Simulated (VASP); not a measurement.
# ZrPbO3 (P1) in VASP: single point with PBEsol

Aim: the single point of ZrPbO3 with PBEsol.

Program: VASP 6.6.1. These are calculated values, not measurements. Logs are shortened: lines on timing, memory, paths and dates and some standing lists are left out, and cuts for length are marked.

## Step 1: The cell of the first run

The typed cell holds 5 atoms: a = 4.141 Å, b = 4.141 Å, c = 4.141 Å, α = 90.00°, β = 90.00°, γ = 90.00°.

## Step 2: Single point, PBEsol (atoms moved at random)

File INCAR:

```
  ALGO = Normal
  EDIFF = 1E-6
  ENCUT = 600
  GGA = PS
  GGA_COMPAT = F
  ISIF = 2
  ISMEAR = 0
  LASPH = T
  LCHARG = T
  LELF = T
  LREAL = F
  LVHAR = T
  LWAVE = F
  NBANDS = 30
  NELM = 120
  PREC = Accurate
  SIGMA = 0.05
```

File KPOINTS:

```
k-points
0
Gamma
  8 8 8
```

File POSCAR:

```
ZrPbO3
1.0
    4.1412871263      0.0000000000      0.0000000000
    0.0000000000      4.1412871263      0.0000000000
    0.0000000000      0.0000000000      4.1412871263
Zr Pb O
1 1 3
Direct
   -0.0511621303     -0.0002971599     -0.0626968367
    0.5002481279      0.5200212168      0.6404887650
    0.5161266443     -0.0376240563     -0.0056989167
    0.0415568688      0.0178790076      0.4579655802
   -0.0067695107      0.5000209917     -0.0300585917
```

Potentials or basis: VASP PAW PBE potentials, release 64 (Zr_sv, Pb_d, O).

Launch:

```bash
$ cat potpaw_PBE.64/Zr_sv/POTCAR potpaw_PBE.64/Pb_d/POTCAR potpaw_PBE.64/O/POTCAR > POTCAR
$ mpirun -np 1 vasp_std > vasp.out
```

OUTCAR:

```text
EDIFF = 1E-6
   ENCUT = 600
   GGA = PS
   ISIF = 2
   ISMEAR = 0
   LASPH = T
   LREAL = F
   NELM = 120
   PREC = Accurate

 ion  position               nearest neighbor table
   1  0.949  1.000  0.937-   3 1.81   4 2.02   5 2.08   5 2.08   4 2.19   3 2.37   2 2.98   2 3.10
                             2 3.27   2 3.37   2 3.98
   2  0.500  0.520  0.640-   3 2.35   5 2.46   5 2.51   3 2.74   4 2.90   4 2.92   1 2.98   1 3.10
                             1 3.27   1 3.37   1 3.98
   3  0.516  0.962  0.994-   1 1.81   2 2.35   1 2.37   2 2.74
   4  0.042  0.018  0.458-   1 2.02   1 2.19   2 2.90   2 2.92
   5  0.993  0.500  0.970-   1 2.08   1 2.08   2 2.46   2 2.51

  LATTYP: Found a simple cubic cell.
 ALAT       =     4.1412871263

  Lattice vectors:

 A1 = (   4.1412871263,   0.0000000000,   0.0000000000)
 A2 = (   0.0000000000,   4.1412871263,   0.0000000000)
 A3 = (   0.0000000000,   0.0000000000,   4.1412871263)

Analysis of symmetry for initial positions (statically):
=====================================================================
 Subroutine PRICEL returns:
 Original cell was already a primitive cell.

 Routine SETGRP: Setting up the symmetry group for a
 simple cubic supercell.

 Subroutine GETGRP returns: Found  1 space group operations
 (whereof  1 operations were pure point group operations)
 out of a pool of 48 trial point group operations.

The static configuration has the point symmetry C_1 .

Analysis of symmetry for dynamics (positions and initial velocities):
=====================================================================
 Subroutine PRICEL returns:
 Original cell was already a primitive cell.

 Routine SETGRP: Setting up the symmetry group for a
 simple cubic supercell.

 Subroutine GETGRP returns: Found  1 space group operations
 (whereof  1 operations were pure point group operations)
 out of a pool of 48 trial point group operations.

The dynamic configuration has the point symmetry C_1 .

 Subroutine INISYM returns: Found  1 space group operations
 (whereof  1 operations are pure point group operations),
 and found     1 'primitive' translations

----------------------------------------------------------------------------------------

                                     Primitive cell

  volume of cell :      71.0241

  direct lattice vectors                    reciprocal lattice vectors
     4.141287126  0.000000000  0.000000000     0.241470820  0.000000000  0.000000000
     0.000000000  4.141287126  0.000000000     0.000000000  0.241470820  0.000000000
     0.000000000  0.000000000  4.141287126     0.000000000  0.000000000  0.241470820

  length of vectors
     4.141287126  4.141287126  4.141287126     0.241470820  0.241470820  0.241470820

  position of ions in fractional coordinates (direct lattice)
     0.948837870  0.999702840  0.937303163
     0.500248128  0.520021217  0.640488765
     0.516126644  0.962375944  0.994301083
     0.041556869  0.017879008  0.457965580
     0.993230489  0.500020992  0.969941408

  ion indices of the primitive-cell ions
   primitive index   ion index
                 1           1
                 2           2
                 3           3
                 4           4
                 5           5

----------------------------------------------------------------------------------------

 KPOINTS: k-points

Automatic generation of k-mesh.
 Grid dimensions read from file:
 generate k-points for:    8    8    8

 Generating k-lattice:

  Cartesian coordinates                     Fractional coordinates (reciprocal lattice)
     0.030183853  0.000000000  0.000000000     0.125000000  0.000000000  0.000000000
     0.000000000  0.030183853  0.000000000     0.000000000  0.125000000  0.000000000
     0.000000000  0.000000000  0.030183853     0.000000000  0.000000000  0.125000000

  Length of vectors
     0.030183853  0.030183853  0.030183853

  Shift w.r.t. Gamma in fractional coordinates (k-lattice)
     0.000000000  0.000000000  0.000000000

 Subroutine IBZKPT returns following result:
 ===========================================

 Found    260 irreducible k-points:

 Following reciprocal coordinates:
            Coordinates               Weight
  0.000000  0.000000  0.000000      1.000000
  0.125000  0.000000  0.000000      2.000000
  0.000000  0.125000  0.000000      2.000000
  0.000000  0.000000  0.125000      2.000000
  0.250000  0.000000  0.000000      2.000000
  0.000000  0.250000  0.000000      2.000000
[... 16 lines left out ...]
 -0.125000  0.250000  0.000000      2.000000
 -0.250000  0.000000  0.125000      2.000000
 [... further k-points ...]
   k-points           NKPTS =    260   k-points in BZ     NKDIM =    260   number of bands    NBANDS=     30
   number of dos      NEDOS =    301   number of ions     NIONS =      5
   total plane-waves  NPLWV =  46656
   dimension x,y,z NGX =    36 NGY =   36 NGZ =   36
   dimension x,y,z NGXF=    72 NGYF=   72 NGZF=   72
   ions per type =               1   1   3
   NGX,Y,Z   is equivalent  to a cutoff of  14.45, 14.45, 14.45 a.u.
   NGXF,Y,Z  is equivalent  to a cutoff of  28.90, 28.90, 28.90 a.u.
 SYSTEM =  unknown system
   PREC   = accura    normal or accurate (medium, high low for compatibility)
   ISTART =      0    job   : 0-new  1-cont  2-samecut
   ICHARG =      2    charge: 1-file 2-atom 10-const
   ISPIN  =      1    spin polarized calculation?
   LNONCOLLINEAR =      F non collinear calculations
   LSORBIT =      F    spin-orbit coupling
   LASPH  =      T    aspherical Exc in radial PAW
   ENCUT  =  600.0 eV  44.10 Ry    6.64 a.u.   8.27  8.27  8.27*2*pi/ulx,y,z
   NELM   =    120;   NELMIN=  2; NELMDL= -5     # of ELM steps
   EDIFF  = 0.1E-05   stopping-criterion for ELM
   LREAL  =      F    real-space projection
   EDIFFG = 0.1E-04   stopping-criterion for IOM
   NSW    =      0    number of steps for IOM
   IBRION =     -1    ionic relax: 0-MD 1-quasi-New 2-CG
   NFREE  =      0    steps in history (QN), initial steepest desc. (CG)
   ISIF   =      2    stress and relaxation
   ISYM   =      2    0-nonsym 1-usesym 2-fastsym
   POTIM  = 0.5000    time-step for ionic-motion
   TEBEG  =    0.0;   TEEND  =   0.0 temperature during run
   PSTRESS=    0.0 pullay stress
   NELECT =      44.0000    total number of electrons
   NUPDOWN=      -1.0000    fix difference up-down
   EMIN   =  10.00;   EMAX   =-10.00  energy-range for DOS
   EFERMI =   0.00;   METHOD = LEGACY
   ISMEAR =     0;   SIGMA  =   0.05  broadening in eV -4-tet -1-fermi 0-gaus
   EFERMI_NEDOS =   21; number of points for ismear=-14 and -15
   IALGO  =     38    algorithm
   IMIX   =      4    mixing-type and parameters
     AMIX     =   0.40;   BMIX     =  1.00
     AMIX_MAG =   1.60;   BMIX_MAG =  1.00
  volume/ion in A,a.u.               =      14.20        95.86
  Fermi-wavevector in a.u.,A,eV,Ry     =   1.395587  2.637278 26.499581  1.947664
  Thomas-Fermi vector in A             =   2.519025
   LORBIT       =      0    0 simple, 1 ext, 2 COOP (PROOUT), +10 PAW based schemes
   GGA     = PS    functional components
   LHFCALC =     F    Hartree Fock is set to
   AEXX    =    0.0000 exact exchange contribution
   IVDW    =     0    specifies the selected vdW correction
   LEPSILON=     F    determine dielectric tensor
   LRPA    =     F    only Hartree local field effects (RPA)
 non-spin polarized calculation
 Gauss-broadening in eV      SIGMA  =   0.05
  energy-cutoff  :      600.00
  volume of cell :       71.02
 maximum number of plane-waves:      2392
 NGX is ok and might be reduce to    36
   NGX = 17   NGY = 17   NGZ = 17

 number of electron      44.0000001 magnetization

 Free energy of the ion-electron system (eV)
  ---------------------------------------------------
  ext. energy  EPLUGINS =         0.00000000
  ---------------------------------------------------
  free energy    TOTEN  =       -39.91119649 eV

  energy without entropy =      -39.91119649  energy(sigma->0) =      -39.91119649

 E-fermi :   5.9918     XC(G=0): -11.1577

 val. band max:        5.7191506837   @ k =   0.5000   0.0000   0.0000
 cond. band min:       7.7357612061   @ k =   0.0000   0.0000   0.5000
 fundamental gap:      2.0166105224
 Fermi energy:         5.9918269584

 k-point     1 :       0.0000    0.0000    0.0000
  band No.  band energies     occupation
      1     -41.4617      2.00000
      2     -20.3112      2.00000
      3     -19.7667      2.00000
      4     -19.5865      2.00000
      5     -11.9456      2.00000
      6     -11.6263      2.00000
[... 22 lines left out ...]
     29      13.1896      0.00000
     30      13.8601      0.00000

 k-point     2 :       0.1250    0.0000    0.0000
  band No.  band energies     occupation
      1     -41.4610      2.00000
      2     -20.3532      2.00000
      3     -19.7660      2.00000
      4     -19.5854      2.00000
      5     -11.8783      2.00000
      6     -11.5501      2.00000
[... 22 lines left out ...]
     29      13.1388      0.00000
     30      14.2187      0.00000

 k-point     3 :       0.0000    0.1250    0.0000
  band No.  band energies     occupation
      1     -41.4610      2.00000
      2     -20.3109      2.00000
      3     -19.8165      2.00000
      4     -19.5852      2.00000
      5     -11.8606      2.00000
      6     -11.5516      2.00000
[... 22 lines left out ...]
     29      13.6065      0.00000
     30      13.8989      0.00000

 k-point     4 :       0.0000    0.0000    0.1250
  band No.  band energies     occupation
      1     -41.4611      2.00000
      2     -20.3104      2.00000
      3     -19.7661      2.00000
      4     -19.6223      2.00000
      5     -11.9226      2.00000
      6     -11.6182      2.00000
[... 22 lines left out ...]
     29      13.2760      0.00000
     30      14.1222      0.00000

 k-point     5 :       0.2500    0.0000    0.0000
  band No.  band energies     occupation
      1     -41.4594      2.00000
      2     -20.4516      2.00000
      3     -19.7642      2.00000
      4     -19.5827      2.00000
      5     -11.7933      2.00000
      6     -11.2873      2.00000
[... 22 lines left out ...]
     29      13.1603      0.00000
     30      14.9379      0.00000
[... 526 lines left out ...]
     29      13.9121      0.00000
     30      14.6731      0.00000

 k-point    22 :       0.1250    0.0000    0.2500
  band No.  band energies     occupation
      1     -41.4592      2.00000
      2     -20.3494      2.00000
      3     -19.7650      2.00000
      4     -19.7049      2.00000
      5     -11.8232      2.00000
      6     -11.5195      2.00000
[... 22 lines left out ...]
     29      13.6896      0.00000
     30      14.5459      0.00000

 k-point    23 :      -0.1250    0.2500    0.0000
  band No.  band energies     occupation
      1     -41.4588      2.00000
      2     -20.3508      2.00000
      3     -19.9315      2.00000
      4     -19.5811      2.00000
      5     -11.6399      2.00000
      6     -11.2503      2.00000
[... 22 lines left out ...]
     29      13.9203      0.00000
     30      14.6003      0.00000

 k-point    24 :      -0.2500    0.0000    0.1250
  band No.  band energies     occupation
      1     -41.4589      2.00000
      2     -20.4508      2.00000
      3     -19.7635      2.00000
      4     -19.6180      2.00000
      5     -11.7877      2.00000
      6     -11.2670      2.00000
[... 22 lines left out ...]
     29      13.3549      0.00000
     30      15.1260      0.00000

 [... further k-points ...]

------------------------ aborting loop because EDIFF is reached ----------------------------------------

  FORCE on cell =-STRESS in cart. coord.  units (eV):
  Direction    XX          YY          ZZ          XY          YZ          ZX
  --------------------------------------------------------------------------------------
  -------------------------------------------------------------------------------------
  Total       10.0478229      5.2922893      0.1212275      0.6562476      1.1924366      0.2183283
  in kB      226.6608565    119.3845504      2.7346753     14.8037679     26.8992298      4.9250937
  external PRESSURE =     116.2600274 kB  Pullay stress =       0.0000000 kB

 VOLUME and BASIS-vectors are now :
 -----------------------------------------------------------------------------
  energy-cutoff  :      600.00
  volume of cell :       71.02
      direct lattice vectors                 reciprocal lattice vectors
     4.141287126  0.000000000  0.000000000     0.241470820  0.000000000  0.000000000
     0.000000000  4.141287126  0.000000000     0.000000000  0.241470820  0.000000000
     0.000000000  0.000000000  4.141287126     0.000000000  0.000000000  0.241470820

 POSITION                                       TOTAL-FORCE (eV/Angst)
 -----------------------------------------------------------------------------------
      3.92941      4.14006      3.88164         5.634744      0.786643      1.996662
      2.07167      2.15356      2.65245        -1.264430     -0.479589     -1.925938
      2.13743      3.98548      4.11769        -4.318850      0.124142     -0.187803
      0.17210      0.07404      1.89657        -0.387149     -0.304043      0.496546
      4.11325      2.07073      4.01681         0.335685     -0.127153     -0.379467
 -----------------------------------------------------------------------------------
    total drift:                                0.000386      0.000160      0.000239

  FREE ENERGIE OF THE ION-ELECTRON SYSTEM (eV)
  ---------------------------------------------------
  free  energy   TOTEN  =       -39.9111964871 eV

  energy  without entropy=      -39.9111964871  energy(sigma->0) =      -39.91119649
```

Run time: 32 min. Hardware: 1 thread of Intel Xeon 8259CL, shared host; peak memory 0.67 GiB.

Results:

- Free energy: -39.9112 eV
- Pressure: 11.6 GPa
- Largest force: 6.030 eV/Å
- Band gap on the k mesh: 2.02 eV (least direct gap 2.64 eV)

Forces on the atoms (eV/Å):
```
Zr   5.635  0.787  1.997
Pb  -1.264 -0.480 -1.926
O   -4.319  0.124 -0.188
O   -0.387 -0.304  0.497
O    0.336 -0.127 -0.379
```

Caveat: the cell differs from its parent crystal (atoms moved at random); the stress differs along the axes, from 0 to 23 GPa; the PAW data sets were made with another functional, which shifts forces and pressure a little; spin-orbit coupling is left out, which moves the levels of the heavy elements.
